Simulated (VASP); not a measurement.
# CaSnF4 (P4/mmm) in VASP: a series of runs, part 2 of 2

VASP 6.6.1.

## 4. Single point, r2SCAN

This run uses another cell than the first one, of 15.04 Å³/atom, 1.058 times its volume.

The input, POSCAR:

```
CaSnF4
1.0
    3.9686308365      0.0000000000      0.0000000000
    0.0000000000      3.9686308365      0.0000000000
    0.0000000000      0.0000000000      5.7286214538
Ca Sn F
1 1 4
Direct
    0.0000000000      0.0000000000      0.5000000000
    0.5000000000      0.5000000000      0.0000000000
    0.5000000000      0.0000000000      0.2657380000
    0.5000000000      0.0000000000      0.7342620000
    0.0000000000      0.5000000000      0.7342620000
    0.0000000000      0.5000000000      0.2657380000
```

The input, INCAR.step1:

```
SYSTEM = CaSnF4
PREC     = Accurate       ! precision mode
ENCUT    = 520            ! plane-wave cutoff, eV
ISMEAR   = 0              ! smearing method
SIGMA    = 0.01           ! smearing width, eV
LREAL    = .False.        ! projectors in reciprocal space
LASPH    = .True.         ! aspherical terms in the spheres
NELM     = 60             ! most SCF steps
NBANDS   = 35             ! bands
GGA      = PE             ! functional
ALGO     = Normal         ! electronic algorithm
EDIFF    = 1E-4           ! SCF threshold, eV
LWAVE    = .True.         ! write WAVECAR
LCHARG   = .False.        ! write CHGCAR
```

The input, INCAR.step2:

```
SYSTEM = CaSnF4
PREC     = Accurate       ! precision mode
ENCUT    = 520            ! plane-wave cutoff, eV
EDIFF    = 1E-6           ! SCF threshold, eV
ISMEAR   = 0              ! smearing method
SIGMA    = 0.01           ! smearing width, eV
LREAL    = .False.        ! projectors in reciprocal space
LASPH    = .True.         ! aspherical terms in the spheres
NELM     = 60             ! most SCF steps
ALGO     = Normal         ! electronic algorithm
ISIF     = 2              ! what is computed and relaxed
LWAVE    = .False.        ! write WAVECAR
LCHARG   = .False.        ! write CHGCAR
METAGGA  = R2SCAN         ! meta-GGA
LMIXTAU  = .True.       
NBANDS   = 35             ! bands
ISTART   = 1
```

The input, KPOINTS:

```
Automatic mesh
0
Gamma
  6 6 4
  0 0 0
```

Potentials or basis: VASP PAW PBE potentials, release 64 (Ca_sv, Sn_d, F).

Started as:

```
cat potpaw_PBE.64/Ca_sv/POTCAR potpaw_PBE.64/Sn_d/POTCAR potpaw_PBE.64/F/POTCAR > POTCAR
cp INCAR.step1 INCAR
mpirun -np 1 vasp_std > vasp.out
cp INCAR.step2 INCAR
mpirun -np 1 vasp_std > vasp.out
```

OUTCAR:

```text
SYSTEM = CaSnF4
   PREC = Accurate
   ENCUT = 520
   EDIFF = 1E-6
   ISMEAR = 0
   LREAL = .False.
   LASPH = .True.
   NELM = 60
   ISIF = 2
   METAGGA = R2SCAN
   ISTART = 1

 ion  position               nearest neighbor table
   1  0.000  0.000  0.500-   3 2.40   4 2.40   5 2.40   6 2.40   5 2.40   6 2.40   3 2.40   4 2.40

   2  0.500  0.500  0.000-   3 2.50   4 2.50   5 2.50   6 2.50   3 2.50   4 2.50   5 2.50   6 2.50

   3  0.500  0.000  0.266-   1 2.40   1 2.40   2 2.50   2 2.50
   4  0.500  0.000  0.734-   1 2.40   1 2.40   2 2.50   2 2.50
   5  0.000  0.500  0.734-   1 2.40   1 2.40   2 2.50   2 2.50
   6  0.000  0.500  0.266-   1 2.40   1 2.40   2 2.50   2 2.50

  LATTYP: Found a simple tetragonal cell.
 ALAT       =     3.9686308365
 C/A-ratio  =     1.4434755183

  Lattice vectors:

 A1 = (   3.9686308365,   0.0000000000,   0.0000000000)
 A2 = (   0.0000000000,   3.9686308365,   0.0000000000)
 A3 = (   0.0000000000,   0.0000000000,   5.7286214538)

Analysis of symmetry for initial positions (statically):
=====================================================================
 Subroutine PRICEL returns:
 Original cell was already a primitive cell.

 Routine SETGRP: Setting up the symmetry group for a
 simple tetragonal supercell.

 Subroutine GETGRP returns: Found 16 space group operations
 (whereof 16 operations were pure point group operations)
 out of a pool of 16 trial point group operations.

The static configuration has the point symmetry D_4h.

Analysis of symmetry for dynamics (positions and initial velocities):
=====================================================================
 Subroutine PRICEL returns:
 Original cell was already a primitive cell.

 Routine SETGRP: Setting up the symmetry group for a
 simple tetragonal supercell.

 Subroutine GETGRP returns: Found 16 space group operations
 (whereof 16 operations were pure point group operations)
 out of a pool of 16 trial point group operations.

The dynamic configuration has the point symmetry D_4h.

 Subroutine INISYM returns: Found 16 space group operations
 (whereof 16 operations are pure point group operations),
 and found     1 'primitive' translations

----------------------------------------------------------------------------------------

                                     Primitive cell

  volume of cell :      90.2260

  direct lattice vectors                    reciprocal lattice vectors
     3.968630837  0.000000000  0.000000000     0.251976070  0.000000000  0.000000000
     0.000000000  3.968630837  0.000000000     0.000000000  0.251976070  0.000000000
     0.000000000  0.000000000  5.728621454     0.000000000  0.000000000  0.174562067

  length of vectors
     3.968630837  3.968630837  5.728621454     0.251976070  0.251976070  0.174562067

  position of ions in fractional coordinates (direct lattice)
     0.000000000  0.000000000  0.500000000
     0.500000000  0.500000000  0.000000000
     0.500000000  0.000000000  0.265738000
     0.500000000  0.000000000  0.734262000
     0.000000000  0.500000000  0.734262000
     0.000000000  0.500000000  0.265738000

[... 33 lines left out ...]
 Found     30 irreducible k-points:

 Following reciprocal coordinates:
            Coordinates               Weight
  0.000000  0.000000  0.000000      1.000000
  0.166667  0.000000  0.000000      4.000000
  0.333333  0.000000  0.000000      4.000000
  0.500000  0.000000  0.000000      2.000000
  0.166667  0.166667  0.000000      4.000000
  0.333333  0.166667  0.000000      8.000000
[... 16 lines left out ...]
  0.333333  0.000000  0.500000      4.000000
  0.500000  0.000000  0.500000      2.000000
 [... further k-points ...]
   k-points           NKPTS =     30   k-points in BZ     NKDIM =     30   number of bands    NBANDS=     35
   number of dos      NEDOS =    301   number of ions     NIONS =      6
   total plane-waves  NPLWV =  43200
   dimension x,y,z NGX =    30 NGY =   30 NGZ =   48
   dimension x,y,z NGXF=    60 NGYF=   60 NGZF=   96
   ions per type =               1   1   4
   NGX,Y,Z   is equivalent  to a cutoff of  12.57, 12.57, 13.93 a.u.
   NGXF,Y,Z  is equivalent  to a cutoff of  25.13, 25.13, 27.86 a.u.
 SYSTEM =  CaSnF4
   PREC   = accura    normal or accurate (medium, high low for compatibility)
   ISTART =      1    job   : 0-new  1-cont  2-samecut
   ICHARG =      0    charge: 1-file 2-atom 10-const
   ISPIN  =      1    spin polarized calculation?
   LNONCOLLINEAR =      F non collinear calculations
   LSORBIT =      F    spin-orbit coupling
   LASPH  =      T    aspherical Exc in radial PAW
   ENCUT  =  520.0 eV  38.22 Ry    6.18 a.u.   7.38  7.38 10.65*2*pi/ulx,y,z
   NELM   =     60;   NELMIN=  2; NELMDL=  0     # of ELM steps
   EDIFF  = 0.1E-05   stopping-criterion for ELM
   LREAL  =      F    real-space projection
   EDIFFG = 0.1E-04   stopping-criterion for IOM
   NSW    =      0    number of steps for IOM
   IBRION =     -1    ionic relax: 0-MD 1-quasi-New 2-CG
   NFREE  =      0    steps in history (QN), initial steepest desc. (CG)
   ISIF   =      2    stress and relaxation
   ISYM   =      2    0-nonsym 1-usesym 2-fastsym
   POTIM  = 0.5000    time-step for ionic-motion
   TEBEG  =    0.0;   TEEND  =   0.0 temperature during run
   PSTRESS=    0.0 pullay stress
   NELECT =      52.0000    total number of electrons
   NUPDOWN=      -1.0000    fix difference up-down
   EMIN   =  10.00;   EMAX   =-10.00  energy-range for DOS
   EFERMI =   0.00;   METHOD = LEGACY
   ISMEAR =     0;   SIGMA  =   0.01  broadening in eV -4-tet -1-fermi 0-gaus
   EFERMI_NEDOS =   21; number of points for ismear=-14 and -15
   IALGO  =     38    algorithm
   IMIX   =      4    mixing-type and parameters
     AMIX     =   0.40;   BMIX     =  1.00
     AMIX_MAG =   1.60;   BMIX_MAG =  1.00
  volume/ion in A,a.u.               =      15.04       101.48
  Fermi-wavevector in a.u.,A,eV,Ry     =   1.362382  2.574528 25.253551  1.856084
  Thomas-Fermi vector in A             =   2.488876
   LORBIT       =      0    0 simple, 1 ext, 2 COOP (PROOUT), +10 PAW based schemes
   METAGGA = R2SCAN    functional components
   LHFCALC =     F    Hartree Fock is set to
   AEXX    =    0.0000 exact exchange contribution
   IVDW    =     0    specifies the selected vdW correction
   LEPSILON=     F    determine dielectric tensor
   LRPA    =     F    only Hartree local field effects (RPA)
 non-spin polarized calculation
 Gauss-broadening in eV      SIGMA  =   0.01
  energy-cutoff  :      520.00
  volume of cell :       90.23
 maximum number of plane-waves:      2462
 NGX is ok and might be reduce to    30
   NGX = 15   NGY = 15   NGZ = 21

 number of electron      51.9999951 magnetization

 Free energy of the ion-electron system (eV)
  ---------------------------------------------------
  ext. energy  EPLUGINS =         0.00000000
  ---------------------------------------------------
  free energy    TOTEN  =       -63.63869503 eV

  energy without entropy =      -63.63869503  energy(sigma->0) =      -63.63869503

 E-fermi :   2.2832     XC(G=0): -10.1703

 val. band max:        2.2420044460   @ k =   0.5000   0.5000   0.5000
 cond. band min:       6.0209819487   @ k =   0.0000   0.0000   0.5000
 fundamental gap:      3.7789775027
 Fermi energy:         2.2831821503

 k-point     1 :       0.0000    0.0000    0.0000
  band No.  band energies     occupation
      1     -37.9218      2.00000
      2     -21.5863      2.00000
      3     -21.5476      2.00000
      4     -21.1706      2.00000
      5     -20.8700      2.00000
      6     -18.5255      2.00000
[... 901 lines left out ...]
     34      11.0997      0.00000
     35      12.6399      0.00000

 [... further k-points ...]

------------------------ aborting loop because EDIFF is reached ----------------------------------------

  FORCE on cell =-STRESS in cart. coord.  units (eV):
  Direction    XX          YY          ZZ          XY          YZ          ZX
  --------------------------------------------------------------------------------------
  -------------------------------------------------------------------------------------
  Total       -0.3563370     -0.3563370     -0.4257936      0.0000000     -0.0000000      0.0000000
  in kB       -6.3276146     -6.3276146     -7.5609811      0.0000000     -0.0000000      0.0000000
  external PRESSURE =      -6.7387367 kB  Pullay stress =       0.0000000 kB

 VOLUME and BASIS-vectors are now :
 -----------------------------------------------------------------------------
  energy-cutoff  :      520.00
  volume of cell :       90.23
      direct lattice vectors                 reciprocal lattice vectors
     3.968630837  0.000000000  0.000000000     0.251976070  0.000000000  0.000000000
     0.000000000  3.968630837  0.000000000     0.000000000  0.251976070  0.000000000
     0.000000000  0.000000000  5.728621454     0.000000000  0.000000000  0.174562067

 POSITION                                       TOTAL-FORCE (eV/Angst)
 -----------------------------------------------------------------------------------
      0.00000      0.00000      2.86431         0.000000      0.000000      0.000000
      1.98432      1.98432      0.00000         0.000000      0.000000      0.000000
      1.98432      0.00000      1.52231        -0.000000      0.000000     -0.031697
      1.98432      0.00000      4.20631        -0.000000      0.000000      0.031697
      0.00000      1.98432      4.20631         0.000000      0.000000      0.031697
      0.00000      1.98432      1.52231         0.000000     -0.000000     -0.031697
 -----------------------------------------------------------------------------------
    total drift:                                0.000000      0.000000     -0.000000

  FREE ENERGIE OF THE ION-ELECTRON SYSTEM (eV)
  ---------------------------------------------------
  free  energy   TOTEN  =       -63.6386950311 eV

  energy  without entropy=      -63.6386950311  energy(sigma->0) =      -63.63869503
```

It took 2.8 min on 1 thread of Intel Xeon 6975P-C (Granite Rapids), shared host; peak memory 0.26 GiB.

What came out:

| Quantity | Value |
| --- | --- |
| Free energy | -63.6387 eV |
| Pressure | -0.7 GPa |
| Largest force | 0.032 eV/Å |
| Band gap on the k mesh | 3.78 eV, indirect (least direct gap 4.17 eV) |

Forces on the atoms (eV/Å):
```
Ca   0.000  0.000  0.000
Sn   0.000  0.000  0.000
F    0.000  0.000 -0.032
F    0.000  0.000  0.032
F    0.000  0.000  0.032
F    0.000  0.000 -0.032
```

Stress tensor (GPa, compression positive):
```
-0.63  0.00  0.00
 0.00 -0.63  0.00
 0.00  0.00 -0.76
```

Caveat: the PAW data sets were made with another functional, which shifts forces and pressure a little; spin-orbit coupling is left out, which moves the levels of the heavy elements. r2SCAN opens gaps a little over a GGA but as a rule still falls short of measured ones.

## 5. Single point, r2SCAN

This run uses another cell than the first one, of 15.45 Å³/atom, 1.087 times its volume.

POSCAR, as its differences from that of step 4:

```diff
@@ -2,5 +2,5 @@
 1.0
-    3.9686308365      0.0000000000      0.0000000000
-    0.0000000000      3.9686308365      0.0000000000
-    0.0000000000      0.0000000000      5.7286214538
+    4.0045480000      0.0000000000      0.0000000000
+    0.0000000000      4.0045480000      0.0000000000
+    0.0000000000      0.0000000000      5.7804670000
 Ca Sn F
```

The input, INCAR.step1:

```
SYSTEM = CaSnF4
  PREC = Accurate
  ENCUT = 520
  ISMEAR = 0
  SIGMA = 0.01
  LREAL = .FALSE.
  LASPH = .TRUE.
  NELM = 100
  NBANDS = 35
  GGA = PE
  ALGO = Normal
  EDIFF = 1E-4
  LWAVE = .TRUE.
  LCHARG = .FALSE.
```

The input, INCAR.step2:

```
SYSTEM = CaSnF4
  PREC = Accurate
  ENCUT = 520
  EDIFF = 1E-6
  ISMEAR = 0
  SIGMA = 0.01
  LREAL = .FALSE.
  LASPH = .TRUE.
  NELM = 100
  ALGO = Normal
  ISIF = 2
  LWAVE = .FALSE.
  LCHARG = .TRUE.
  METAGGA = R2SCAN
  LMIXTAU = .TRUE.
  LELF = .TRUE.
  LVHAR = .TRUE.
  NBANDS = 35
  ISTART = 1
```

The input, KPOINTS:

```
regular mesh
0
G
  6 6 4
  0 0 0
```

Started as:

```
cat potpaw_PBE.64/Ca_sv/POTCAR potpaw_PBE.64/Sn_d/POTCAR potpaw_PBE.64/F/POTCAR > POTCAR
cp INCAR.step1 INCAR
mpirun -np 1 vasp_std > vasp.out
cp INCAR.step2 INCAR
mpirun -np 1 vasp_std > vasp.out
```

Wall time 2.3 min (1 thread of Intel Xeon 6975P-C (Granite Rapids), shared host); peak memory 0.26 GiB.

It converged, with:

| Property | Result |
| --- | --- |
| Free energy | -63.6174 eV |
| Pressure | -2.8 GPa |
| Largest force | 0.050 eV/Å |
| Band gap on the k mesh | 3.85 eV, indirect (least direct gap 4.22 eV) |

Forces in eV/Å, atoms in the order of the input:
```
Ca   0.000  0.000  0.000
Sn   0.000  0.000  0.000
F    0.000  0.000 -0.050
F    0.000  0.000  0.050
F    0.000  0.000  0.050
F    0.000  0.000 -0.050
```

Stress tensor (GPa, compression positive):
```
-2.66  0.00  0.00
 0.00 -2.66  0.00
 0.00  0.00 -2.93
```

Levels at points of the mesh, in eV from the valence-band top:
| k point | band 23 | band 24 | band 25 | band 26 | band 27 | band 28 | band 29 | band 30 |
| --- | --- | --- | --- | --- | --- | --- | --- | --- |
| (0.00, 0.00, 0.00) | -2.85 | -2.85 | -2.73 | -1.76 | 4.99 | 6.33 | 6.49 | 6.49 |
| (0.50, 0.00, 0.00) | -3.43 | -3.01 | -2.83 | -0.31 | 3.91 | 6.39 | 6.84 | 7.14 |
| (0.50, 0.50, 0.00) | -2.75 | -2.69 | -2.65 | -0.32 | 4.88 | 4.88 | 6.52 | 6.57 |
| (0.00, 0.00, 0.50) | -3.02 | -2.85 | -2.85 | -0.77 | 3.85 | 6.52 | 6.52 | 6.93 |
| (0.50, 0.00, 0.50) | -3.53 | -3.44 | -3.40 | -0.06 | 4.44 | 5.89 | 6.97 | 7.26 |
| (0.50, 0.50, 0.50) | -2.75 | -2.73 | -2.64 | 0.00 | 5.02 | 5.02 | 6.50 | 7.46 |

Caveat: the PAW data sets were made with another functional, which shifts forces and pressure a little; spin-orbit coupling is left out, which moves the levels of the heavy elements.

## 6. Summary

| cell | gap on the mesh (eV) | pressure (GPa) | largest force (eV/Å) |
| --- | --- | --- | --- |
| a = 3.895, b = 3.895, c = 5.622 Å, 6 atoms | 3.62 | 4.6 | 0.01 |
| a = 3.932, b = 3.932, c = 5.676 Å, 6 atoms | 3.70 | 1.8 | 0.01 |
| a = 3.969, b = 3.969, c = 5.729 Å, 6 atoms | 3.78 | -0.7 | 0.03 |
| a = 4.005, b = 4.005, c = 5.780 Å, 6 atoms | 3.85 | -2.8 | 0.05 |

Alike in all rows: task single point; level r2SCAN; potentials or basis VASP PAW PBE potentials, release 64 (Ca_sv, Sn_d, F); no spin polarisation; k mesh 6 × 6 × 4; cutoff (eV) 520; smearing gaussian 0.01 eV.

Caveats: the PAW data sets were made with another functional, which shifts forces and pressure a little; spin-orbit coupling is left out, which moves the levels of the heavy elements.

Absolute energies hang on the potentials; compare differences alone.
